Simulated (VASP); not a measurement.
# SnAs (R-3m) in VASP: further runs, part 2 of 2

VASP 6.6.1. Earlier steps stand in the parts before.

### Step 4. Single point, PBEsol

INCAR reads:

```
SYSTEM = SnAs
ALGO = Fast
EDIFF = 1E-6
ENCUT = 520
GGA = PS
ISIF = 2
ISMEAR = 0
LASPH = .TRUE.
LCHARG = .TRUE.
LELF = .TRUE.
LREAL = .FALSE.
LVHAR = .TRUE.
LWAVE = .FALSE.
NBANDS = 16
NELM = 100
PREC = Accurate
SIGMA = 0.15
```

KPOINTS reads:

```
k-points
0
G
  16 16 16
  0 0 0
```

POSCAR reads:

```
SnAs
1.0
   -0.1358023416      2.7742478353      2.7742478353
    2.7742478353     -0.1358023416      2.7742478353
    2.7742478353      2.7742478353     -0.1358023416
Sn As
1 1
Direct
    0.0000000000      0.0000000000      0.0000000000
    0.5000000000      0.5000000000      0.5000000000
```

Potentials or basis: VASP PAW PBE potentials, release 64 (Sn_d, As).

Started as:

```
cat potpaw_PBE.64/Sn_d/POTCAR potpaw_PBE.64/As/POTCAR > POTCAR
mpirun -np 1 vasp_std > vasp.out
```

OUTCAR:

```text
SYSTEM = SnAs
   EDIFF = 1E-6
   ENCUT = 520
   GGA = PS
   ISIF = 2
   ISMEAR = 0
   LASPH = .TRUE.
   LREAL = .FALSE.
   NELM = 100
   PREC = Accurate

 ion  position               nearest neighbor table
   1  0.000  0.000  0.000-   2 2.84   2 2.84   2 2.84   2 2.84   2 2.84   2 2.84
   2  0.500  0.500  0.500-   1 2.84   1 2.84   1 2.84   1 2.84   1 2.84   1 2.84

  LATTYP: Found a trigonal (rhomboedric) cell.
 ALAT       =     3.9257285157
 COS(alpha) =     0.4505091948

  Lattice vectors:

 A1 = (  -0.1358023416,   2.7742478353,   2.7742478353)
 A2 = (   2.7742478353,  -0.1358023416,   2.7742478353)
 A3 = (   2.7742478353,   2.7742478353,  -0.1358023416)

Analysis of symmetry for initial positions (statically):
=====================================================================
 Subroutine PRICEL returns:
 Original cell was already a primitive cell.

 Routine SETGRP: Setting up the symmetry group for a
 trigonal (rhombohedral) supercell.

 Subroutine GETGRP returns: Found 12 space group operations
 (whereof 12 operations were pure point group operations)
 out of a pool of 12 trial point group operations.

The static configuration has the point symmetry D_3d.

Analysis of symmetry for dynamics (positions and initial velocities):
=====================================================================
 Subroutine PRICEL returns:
 Original cell was already a primitive cell.

 Routine SETGRP: Setting up the symmetry group for a
 trigonal (rhombohedral) supercell.

 Subroutine GETGRP returns: Found 12 space group operations
 (whereof 12 operations were pure point group operations)
 out of a pool of 12 trial point group operations.

The dynamic configuration has the point symmetry D_3d.

 Subroutine INISYM returns: Found 12 space group operations
 (whereof 12 operations are pure point group operations),
 and found     1 'primitive' translations

[... 115 lines left out ...]
  volume/ion in A,a.u.               =      22.92       154.66
  Fermi-wavevector in a.u.,A,eV,Ry     =   1.220641  2.306677 20.272193  1.489964
  Thomas-Fermi vector in A             =   2.355851
   LORBIT       =      0    0 simple, 1 ext, 2 COOP (PROOUT), +10 PAW based schemes
   GGA     = PS    functional components
   LHFCALC =     F    Hartree Fock is set to
   AEXX    =    0.0000 exact exchange contribution
   IVDW    =     0    specifies the selected vdW correction
   LEPSILON=     F    determine dielectric tensor
   LRPA    =     F    only Hartree local field effects (RPA)
 non-spin polarized calculation
 RMM-DIIS sequential band-by-band and
 Gauss-broadening in eV      SIGMA  =   0.15
  energy-cutoff  :      520.00
  volume of cell :       45.84
 maximum number of plane-waves:      1257
 NGX is ok and might be reduce to    30
   NGX = 15   NGY = 15   NGZ = 15

 number of electron      18.9999995 magnetization

 Free energy of the ion-electron system (eV)
  ---------------------------------------------------
  ext. energy  EPLUGINS =         0.00000000
  ---------------------------------------------------
  free energy    TOTEN  =        -9.51657167 eV

  energy without entropy =       -9.50814417  energy(sigma->0) =       -9.51235792

 E-fermi :   7.1550     XC(G=0): -10.5697

 val. band max:        7.1529475861   @ k =  -0.1250  -0.3125   0.0625
 cond. band min:       7.1643579102   @ k =  -0.4375   0.3750   0.3125
 fundamental gap:      0.0114103241
 Fermi energy:         7.1549559185

 k-point     1 :       0.0000    0.0000    0.0000
  band No.  band energies     occupation
      1     -14.2929      2.00000
      2     -14.2929      2.00000
      3     -14.2771      2.00000
      4     -14.2724      2.00000
      5     -14.2724      2.00000
      6      -6.1768      2.00000
[... 433 lines left out ...]
      3     -14.2758      2.00000
      4     -14.2726      2.00000
      5     -14.2699      2.00000
      6      -6.0542      2.00000
[... 8 lines left out ...]
     15      13.3929      0.00000
     16      14.3430      0.00000

 [... further k-points ...]

------------------------ aborting loop because EDIFF is reached ----------------------------------------

  FORCE on cell =-STRESS in cart. coord.  units (eV):
  Direction    XX          YY          ZZ          XY          YZ          ZX
  --------------------------------------------------------------------------------------
  -------------------------------------------------------------------------------------
  Total        0.3707138      0.3707138      0.3707138      0.3081418      0.3081418      0.3081418
  in kB       12.9579084     12.9579084     12.9579084     10.7707712     10.7707712     10.7707712
  external PRESSURE =      12.9579084 kB  Pullay stress =       0.0000000 kB

 VOLUME and BASIS-vectors are now :
 -----------------------------------------------------------------------------
  energy-cutoff  :      520.00
  volume of cell :       45.84
      direct lattice vectors                 reciprocal lattice vectors
    -0.135802342  2.774247835  2.774247835    -0.167507489  0.176129198  0.176129198
     2.774247835 -0.135802342  2.774247835     0.176129198 -0.167507489  0.176129198
     2.774247835  2.774247835 -0.135802342     0.176129198  0.176129198 -0.167507489

 POSITION                                       TOTAL-FORCE (eV/Angst)
 -----------------------------------------------------------------------------------
      0.00000      0.00000      0.00000         0.000000      0.000000     -0.000000
      2.70635      2.70635      2.70635         0.000000     -0.000000      0.000000
 -----------------------------------------------------------------------------------
    total drift:                               -0.000000      0.000000      0.000000

  FREE ENERGIE OF THE ION-ELECTRON SYSTEM (eV)
  ---------------------------------------------------
  free  energy   TOTEN  =        -9.5165716667 eV

  energy  without entropy=       -9.5081441709  energy(sigma->0) =       -9.51235792
```

Wall time 4.1 min (1 thread of Oxide Virtual Turin-like, shared host); peak memory 0.39 GiB.

Results:

| Quantity | Value |
| --- | --- |
| Free energy | -9.5166 eV |
| Pressure | 1.3 GPa |
| Band gap on the k mesh | zero (an odd number of electrons rules out a gap without spin polarisation) |

Levels at points of the mesh, in eV from the Fermi level:
```
           k point  band 6  band 7  band 8  band 9  band 10  band 11  band 12  band 13  band 14  band 15
(0.00, 0.00, 0.00)  -13.33   -2.57   -1.36   -1.36    -0.52     5.46     5.66     5.66     5.71     5.71
(0.50, 0.00, 0.00)  -11.23   -8.70   -0.64   -0.34     0.87     1.36     1.95     2.73     9.61    10.25
(0.50, 0.50, 0.00)  -10.57   -5.96   -5.52   -3.69    -3.00     2.69     7.45     7.72     9.30    11.63
(0.50, 0.50, 0.50)  -10.97   -8.26   -0.92   -0.92     0.35     0.92     0.92     1.90    10.30    11.40
```

Caveat: the PAW data sets were made with another functional, which shifts forces and pressure a little; spin-orbit coupling is left out, which moves the levels of the heavy elements.

### Step 5. Single point, PBEsol

INCAR reads:

```
ALGO     = Fast           # electronic algorithm
EDIFF    = 1E-7           # SCF threshold, eV
ENCUT    = 520            # plane-wave cutoff, eV
GGA      = PS             # functional
ISIF     = 2              # what is computed and relaxed
ISMEAR   = 0              # smearing method
LASPH    = T              # aspherical terms in the spheres
LCHARG   = F              # write CHGCAR
LREAL    = F              # projectors in reciprocal space
LWAVE    = F              # write WAVECAR
NBANDS   = 16             # bands
NELM     = 60             # most SCF steps
PREC     = Accurate       # precision mode
SIGMA    = 0.15           # smearing width, eV
```

KPOINTS reads:

```
k-points
0
Gamma
  16 16 16
```

POSCAR reads:

```
SnAs
1.0
    0.1476563980      2.9162138598      2.9162138598
    2.9162138598      0.1476563980      2.9162138598
    2.9162138598      2.9162138598      0.1476563980
Sn As
1 1
Direct
    0.0000000000      0.0000000000      0.0000000000
    0.5000000000      0.5000000000      0.5000000000
```

Potentials or basis: VASP PAW PBE potentials, release 64 (Sn_d, As).

Started as:

```
cat potpaw_PBE.64/Sn_d/POTCAR potpaw_PBE.64/As/POTCAR > POTCAR
mpirun -np 1 vasp_std > vasp.out
```

OUTCAR:

```text
EDIFF = 1E-7
   ENCUT = 520
   GGA = PS
   ISIF = 2
   ISMEAR = 0
   LASPH = T
   LREAL = F
   NELM = 60
   PREC = Accurate

 ion  position               nearest neighbor table
   1  0.000  0.000  0.000-   2 2.84   2 2.84   2 2.84   2 2.84   2 2.84   2 2.84
   2  0.500  0.500  0.500-   1 2.84   1 2.84   1 2.84   1 2.84   1 2.84   1 2.84

  LATTYP: Found a trigonal (rhomboedric) cell.
 ALAT       =     4.1267916066
 COS(alpha) =     0.5499279885

  Lattice vectors:

 A1 = (   0.1476563980,   2.9162138598,   2.9162138598)
 A2 = (   2.9162138598,   0.1476563980,   2.9162138598)
[... 626 lines left out ...]
      4     -14.2732      2.00000
      5     -14.2719      2.00000
      6      -6.0414      2.00000
[... 8 lines left out ...]
     15      13.3288      0.00000
     16      14.1794      0.00000

 [... further k-points ...]
[... 5 lines left out ...]
  --------------------------------------------------------------------------------------
  -------------------------------------------------------------------------------------
  Total        0.3765913      0.3765913      0.3765913     -0.4573189     -0.4573189     -0.4573189
  in kB       13.1633504     13.1633504     13.1633504    -15.9851002    -15.9851002    -15.9851002
  external PRESSURE =      13.1633504 kB  Pullay stress =       0.0000000 kB

 VOLUME and BASIS-vectors are now :
 -----------------------------------------------------------------------------
  energy-cutoff  :      520.00
  volume of cell :       45.84
      direct lattice vectors                 reciprocal lattice vectors
     0.147656398  2.916213860  2.916213860    -0.185058712  0.176140220  0.176140220
     2.916213860  0.147656398  2.916213860     0.176140220 -0.185058712  0.176140220
     2.916213860  2.916213860  0.147656398     0.176140220  0.176140220 -0.185058712

 POSITION                                       TOTAL-FORCE (eV/Angst)
 -----------------------------------------------------------------------------------
      0.00000      0.00000      0.00000         0.000000     -0.000000      0.000000
      2.99004      2.99004      2.99004        -0.000000      0.000000     -0.000000
 -----------------------------------------------------------------------------------
    total drift:                                0.000000     -0.000000     -0.000000

  FREE ENERGIE OF THE ION-ELECTRON SYSTEM (eV)
  ---------------------------------------------------
  free  energy   TOTEN  =        -9.5071193553 eV

  energy  without entropy=       -9.4990417918  energy(sigma->0) =       -9.50308057
```

Wall time 4.7 min (1 thread of Oxide Virtual Turin-like, shared host); peak memory 0.4 GiB.

Results:

| Property | Result |
| --- | --- |
| Free energy | -9.5071 eV |
| Pressure | 1.3 GPa |
| Band gap on the k mesh | zero (an odd number of electrons rules out a gap without spin polarisation) |

Caveat: the PAW data sets were made with another functional, which shifts forces and pressure a little; spin-orbit coupling is left out, which moves the levels of the heavy elements.

### Step 6. Overview

```csv
cell,further INCAR settings,gap on the mesh (eV),pressure (GPa)
"a = 4.299 Å, angles 52.2°, 2 atoms",ALGO = Fast; EDIFF = 1e-06; NBANDS = 16,none,1.2
"a = 5.060 Å, angles 38.9°, 2 atoms",ALGO = Fast; EDIFF = 1e-06; NBANDS = 16,none,-0.7
"a = 3.926 Å, angles 63.2°, 2 atoms",ALGO = Fast; EDIFF = 1e-06; NBANDS = 16,none,1.3
"a = 4.127 Å, angles 56.6°, 2 atoms",ALGO = Fast; EDIFF = 1e-07; NBANDS = 16,none,1.3
```

Alike in all rows: task single point; level PBEsol; potentials or basis VASP PAW PBE potentials, release 64 (Sn_d, As); no spin polarisation; k mesh 16 × 16 × 16; cutoff (eV) 520; smearing gaussian 0.15 eV.

Caveats: the PAW data sets were made with another functional, which shifts forces and pressure a little; spin-orbit coupling is left out, which moves the levels of the heavy elements.

Absolute energies hang on the potentials; compare differences alone.
